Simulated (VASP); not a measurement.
# TiAgHg2 (P4/mmm) in VASP: single point with PBEsol

Aim: the single point of TiAgHg2 with PBEsol.

All numbers are computed with VASP 6.6.1; they aren't measurements. Logs are shortened: lines on timing, memory, paths and dates and some standing lists are left out, and cuts for length are marked.

### 1 The cell of the first run

It takes space group P4/mmm (No. 123, tetragonal). The conventional cell has a = 3.907 Å, b = 3.907 Å, c = 4.066 Å, α = 90.00°, β = 90.00°, γ = 90.00°. Ti (site symmetry 4/mmm) has 4 Ag at 2.76 Å and 8 Hg at 2.82 Å within 3.6 Å. Within 3.6 Å of Ag (site symmetry 4/mmm) lie 4 Ti at 2.76 Å and 8 Hg at 2.82 Å. Within 3.6 Å of Hg (site symmetry mmm) lie 4 Hg at 2.76 Å and 4 Ti at 2.82 Å and 4 Ag at 2.82 Å.

### 2 Single point, PBEsol (strained)

The input, INCAR:

```
SYSTEM = TiAgHg2
PREC = Accurate
ENCUT = 520
EDIFF = 1E-6
ISMEAR = 0
SIGMA = 0.1
LREAL = .False.
LASPH = .True.
NELM = 100
ALGO = Normal
ISIF = 2
LWAVE = .False.
LCHARG = .False.
GGA = PS
NBANDS = 32
```

The input, KPOINTS:

```
regular mesh
0
Gamma
  10 10 10
  0 0 0
```

The input, POSCAR:

```
TiAgHg2
1.0
    3.9073080000      0.0000000000      0.0000000000
    0.0000000000      3.9073080000      0.0000000000
    0.0000000000      0.0000000000      4.0661712000
Ti Ag Hg
1 1 2
Direct
    0.5000000000      0.5000000000      0.0000000000
    0.0000000000      0.0000000000      0.0000000000
    0.0000000000      0.5000000000      0.5000000000
    0.5000000000      0.0000000000      0.5000000000
```

Potentials or basis: VASP PAW PBE potentials, release 64 (Ti_sv, Ag, Hg).

Launch:

```console
cat potpaw_PBE.64/Ti_sv/POTCAR potpaw_PBE.64/Ag/POTCAR potpaw_PBE.64/Hg/POTCAR > POTCAR
mpirun -np 1 vasp_std > vasp.out
```

OUTCAR:

```text
SYSTEM = TiAgHg2
   PREC = Accurate
   ENCUT = 520
   EDIFF = 1E-6
   ISMEAR = 0
   LREAL = .False.
   LASPH = .True.
   NELM = 100
   ISIF = 2
   GGA = PS

 ion  position               nearest neighbor table
   1  0.500  0.500  0.000-   2 2.76   2 2.76   2 2.76   2 2.76   4 2.82   3 2.82   4 2.82   4 2.82
                             4 2.82   3 2.82   3 2.82   3 2.82
   2  0.000  0.000  0.000-   1 2.76   1 2.76   1 2.76   1 2.76   4 2.82   3 2.82   3 2.82   3 2.82
                             4 2.82   4 2.82   4 2.82   3 2.82
   3  0.000  0.500  0.500-   4 2.76   4 2.76   4 2.76   4 2.76   2 2.82   2 2.82   2 2.82   2 2.82
                             1 2.82   1 2.82   1 2.82   1 2.82
   4  0.500  0.000  0.500-   3 2.76   3 2.76   3 2.76   3 2.76   2 2.82   1 2.82   2 2.82   1 2.82
                             2 2.82   1 2.82   2 2.82   1 2.82

  LATTYP: Found a simple tetragonal cell.
 ALAT       =     3.9073080000
 C/A-ratio  =     1.0406579671

  Lattice vectors:

 A1 = (   3.9073080000,   0.0000000000,   0.0000000000)
 A2 = (   0.0000000000,   3.9073080000,   0.0000000000)
 A3 = (   0.0000000000,   0.0000000000,   4.0661712000)

Analysis of symmetry for initial positions (statically):
=====================================================================
 Subroutine PRICEL returns:
 Original cell was already a primitive cell.

 Routine SETGRP: Setting up the symmetry group for a
 simple tetragonal supercell.

 Subroutine GETGRP returns: Found 16 space group operations
 (whereof 16 operations were pure point group operations)
 out of a pool of 16 trial point group operations.

The static configuration has the point symmetry D_4h.

Analysis of symmetry for dynamics (positions and initial velocities):
=====================================================================
 Subroutine PRICEL returns:
 Original cell was already a primitive cell.

 Routine SETGRP: Setting up the symmetry group for a
 simple tetragonal supercell.

 Subroutine GETGRP returns: Found 16 space group operations
 (whereof 16 operations were pure point group operations)
 out of a pool of 16 trial point group operations.

The dynamic configuration has the point symmetry D_4h.

 Subroutine INISYM returns: Found 16 space group operations
 (whereof 16 operations are pure point group operations),
 and found     1 'primitive' translations

----------------------------------------------------------------------------------------

                                     Primitive cell

  volume of cell :      62.0785

  direct lattice vectors                    reciprocal lattice vectors
     3.907308000  0.000000000  0.000000000     0.255930682  0.000000000  0.000000000
     0.000000000  3.907308000  0.000000000     0.000000000  0.255930682  0.000000000
     0.000000000  0.000000000  4.066171200     0.000000000  0.000000000  0.245931603

  length of vectors
     3.907308000  3.907308000  4.066171200     0.255930682  0.255930682  0.245931603

  position of ions in fractional coordinates (direct lattice)
     0.500000000  0.500000000  0.000000000
     0.000000000  0.000000000  0.000000000
     0.000000000  0.500000000  0.500000000
     0.500000000  0.000000000  0.500000000

  ion indices of the primitive-cell ions
   primitive index   ion index
                 1           1
                 2           2
                 3           3
                 4           4

----------------------------------------------------------------------------------------

 KPOINTS: regular mesh

Automatic generation of k-mesh.
 Grid dimensions read from file:
 generate k-points for:   10   10   10

 Generating k-lattice:

  Cartesian coordinates                     Fractional coordinates (reciprocal lattice)
     0.025593068  0.000000000  0.000000000     0.100000000  0.000000000  0.000000000
     0.000000000  0.025593068  0.000000000     0.000000000  0.100000000  0.000000000
     0.000000000  0.000000000  0.024593160     0.000000000  0.000000000  0.100000000

  Length of vectors
     0.025593068  0.025593068  0.024593160

  Shift w.r.t. Gamma in fractional coordinates (k-lattice)
     0.000000000  0.000000000  0.000000000

 Subroutine IBZKPT returns following result:
 ===========================================

 Found    126 irreducible k-points:

 Following reciprocal coordinates:
            Coordinates               Weight
  0.000000  0.000000  0.000000      1.000000
  0.100000  0.000000  0.000000      4.000000
  0.200000  0.000000  0.000000      4.000000
  0.300000  0.000000  0.000000      4.000000
  0.400000  0.000000  0.000000      4.000000
  0.500000  0.000000  0.000000      2.000000
[... 16 lines left out ...]
  0.100000  0.000000  0.100000      8.000000
  0.200000  0.000000  0.100000      8.000000
 [... further k-points ...]
   k-points           NKPTS =    126   k-points in BZ     NKDIM =    126   number of bands    NBANDS=     32
   number of dos      NEDOS =    301   number of ions     NIONS =      4
   total plane-waves  NPLWV =  27000
   dimension x,y,z NGX =    30 NGY =   30 NGZ =   30
   dimension x,y,z NGXF=    60 NGYF=   60 NGZF=   60
   ions per type =               1   1   2
   NGX,Y,Z   is equivalent  to a cutoff of  12.76, 12.76, 12.27 a.u.
   NGXF,Y,Z  is equivalent  to a cutoff of  25.53, 25.53, 24.53 a.u.
 SYSTEM =  TiAgHg2
   PREC   = accura    normal or accurate (medium, high low for compatibility)
   ISTART =      0    job   : 0-new  1-cont  2-samecut
   ICHARG =      2    charge: 1-file 2-atom 10-const
   ISPIN  =      1    spin polarized calculation?
   LNONCOLLINEAR =      F non collinear calculations
   LSORBIT =      F    spin-orbit coupling
   LASPH  =      T    aspherical Exc in radial PAW
   ENCUT  =  520.0 eV  38.22 Ry    6.18 a.u.   7.27  7.27  7.56*2*pi/ulx,y,z
   NELM   =    100;   NELMIN=  2; NELMDL= -5     # of ELM steps
   EDIFF  = 0.1E-05   stopping-criterion for ELM
   LREAL  =      F    real-space projection
   EDIFFG = 0.1E-04   stopping-criterion for IOM
   NSW    =      0    number of steps for IOM
   IBRION =     -1    ionic relax: 0-MD 1-quasi-New 2-CG
   NFREE  =      0    steps in history (QN), initial steepest desc. (CG)
   ISIF   =      2    stress and relaxation
   ISYM   =      2    0-nonsym 1-usesym 2-fastsym
   POTIM  = 0.5000    time-step for ionic-motion
   TEBEG  =    0.0;   TEEND  =   0.0 temperature during run
   PSTRESS=    0.0 pullay stress
   NELECT =      47.0000    total number of electrons
   NUPDOWN=      -1.0000    fix difference up-down
   EMIN   =  10.00;   EMAX   =-10.00  energy-range for DOS
   EFERMI =   0.00;   METHOD = LEGACY
   ISMEAR =     0;   SIGMA  =   0.10  broadening in eV -4-tet -1-fermi 0-gaus
   EFERMI_NEDOS =   21; number of points for ismear=-14 and -15
   IALGO  =     38    algorithm
   IMIX   =      4    mixing-type and parameters
     AMIX     =   0.40;   BMIX     =  1.00
     AMIX_MAG =   1.60;   BMIX_MAG =  1.00
  volume/ion in A,a.u.               =      15.52       104.73
  Fermi-wavevector in a.u.,A,eV,Ry     =   1.492086  2.819633 30.290923  2.226320
  Thomas-Fermi vector in A             =   2.604659
   LORBIT       =      0    0 simple, 1 ext, 2 COOP (PROOUT), +10 PAW based schemes
   GGA     = PS    functional components
   LHFCALC =     F    Hartree Fock is set to
   AEXX    =    0.0000 exact exchange contribution
   IVDW    =     0    specifies the selected vdW correction
   LEPSILON=     F    determine dielectric tensor
   LRPA    =     F    only Hartree local field effects (RPA)
 non-spin polarized calculation
 Gauss-broadening in eV      SIGMA  =   0.10
  energy-cutoff  :      520.00
  volume of cell :       62.08
 maximum number of plane-waves:      1696
 NGX is ok and might be reduce to    30
   NGX = 15   NGY = 15   NGZ = 15

 number of electron      46.9999999 magnetization

 Free energy of the ion-electron system (eV)
  ---------------------------------------------------
  ext. energy  EPLUGINS =         0.00000000
  ---------------------------------------------------
  free energy    TOTEN  =       -11.52158138 eV

  energy without entropy =      -11.50042111  energy(sigma->0) =      -11.51100125

 E-fermi :   8.2357     XC(G=0): -13.0412

 val. band max:        8.2320945898   @ k =   0.4000   0.3000   0.5000
 cond. band min:       8.2375096153   @ k =   0.2000   0.0000   0.5000
 fundamental gap:      0.0054150255
 Fermi energy:         8.2357076164

 k-point     1 :       0.0000    0.0000    0.0000
  band No.  band energies     occupation
      1     -48.5954      2.00000
      2     -25.0027      2.00000
      3     -25.0027      2.00000
      4     -24.9763      2.00000
      5      -2.8697      2.00000
      6      -1.6510      2.00000
[... 24 lines left out ...]
     31      17.0343      0.00000
     32      17.0984      0.00000

 k-point     2 :       0.1000    0.0000    0.0000
  band No.  band energies     occupation
      1     -48.5953      2.00000
      2     -25.0053      2.00000
      3     -25.0029      2.00000
      4     -24.9766      2.00000
      5      -2.7407      2.00000
      6      -1.5761      2.00000
[... 24 lines left out ...]
     31      17.0452      0.00000
     32      17.3376      0.00000

 k-point     3 :       0.2000    0.0000    0.0000
  band No.  band energies     occupation
      1     -48.5949      2.00000
      2     -25.0121      2.00000
      3     -25.0036      2.00000
      4     -24.9773      2.00000
      5      -2.3623      2.00000
      6      -1.3600      2.00000
[... 24 lines left out ...]
     31      16.7865      0.00000
     32      17.4011      0.00000

 k-point     4 :       0.3000    0.0000    0.0000
  band No.  band energies     occupation
      1     -48.5945      2.00000
      2     -25.0206      2.00000
      3     -25.0043      2.00000
      4     -24.9782      2.00000
      5      -1.7701      2.00000
      6      -1.0309      2.00000
[... 654 lines left out ...]
     31      17.0837      0.00000
     32      17.1152      0.00000

 k-point    23 :       0.1000    0.0000    0.1000
  band No.  band energies     occupation
      1     -48.5952      2.00000
      2     -25.0056      2.00000
      3     -25.0032      2.00000
      4     -24.9786      2.00000
      5      -2.6630      2.00000
      6      -1.5453      2.00000
[... 24 lines left out ...]
     31      16.7913      0.00000
     32      17.3771      0.00000

 k-point    24 :       0.2000    0.0000    0.1000
  band No.  band energies     occupation
      1     -48.5948      2.00000
      2     -25.0122      2.00000
      3     -25.0038      2.00000
      4     -24.9791      2.00000
      5      -2.2892      2.00000
      6      -1.3320      2.00000
[... 24 lines left out ...]
     31      16.1372      0.00000
     32      17.7721      0.00000

 [... further k-points ...]
[... 5 lines left out ...]
  --------------------------------------------------------------------------------------
  -------------------------------------------------------------------------------------
  Total       13.4927226     13.4927226     10.8553341      0.0000000      0.0000000      0.0000000
  in kB      348.2324353    348.2324353    280.1643179      0.0000000      0.0000000      0.0000000
  external PRESSURE =     325.5430628 kB  Pullay stress =       0.0000000 kB

 VOLUME and BASIS-vectors are now :
 -----------------------------------------------------------------------------
  energy-cutoff  :      520.00
  volume of cell :       62.08
      direct lattice vectors                 reciprocal lattice vectors
     3.907308000  0.000000000  0.000000000     0.255930682  0.000000000  0.000000000
     0.000000000  3.907308000  0.000000000     0.000000000  0.255930682  0.000000000
     0.000000000  0.000000000  4.066171200     0.000000000  0.000000000  0.245931603

 POSITION                                       TOTAL-FORCE (eV/Angst)
 -----------------------------------------------------------------------------------
      1.95365      1.95365      0.00000         0.000000      0.000000      0.000000
      0.00000      0.00000      0.00000         0.000000      0.000000      0.000000
      0.00000      1.95365      2.03309         0.000000      0.000000      0.000000
      1.95365      0.00000      2.03309         0.000000      0.000000      0.000000
 -----------------------------------------------------------------------------------
    total drift:                                0.000000      0.000000     -0.000000

  FREE ENERGIE OF THE ION-ELECTRON SYSTEM (eV)
  ---------------------------------------------------
  free  energy   TOTEN  =       -11.5215813827 eV

  energy  without entropy=      -11.5004211107  energy(sigma->0) =      -11.51100125
```

Run time: 3.1 min. Hardware: 1 thread of Intel Xeon Platinum 8259CL at 2.50GHz (Skylake/Cascade Lake), shared host; peak memory 0.36 GiB.

Results:

```
Free energy            : -11.5216 eV
Pressure               : 32.6 GPa
Band gap on the k mesh : zero (an odd number of electrons rules out a gap without spin polarisation)
```

Caveat: the cell differs from its parent crystal (strained); the cell stands under pressure; the PAW data sets were made with another functional, which shifts forces and pressure a little; spin-orbit coupling is left out, which moves the levels of the heavy elements.
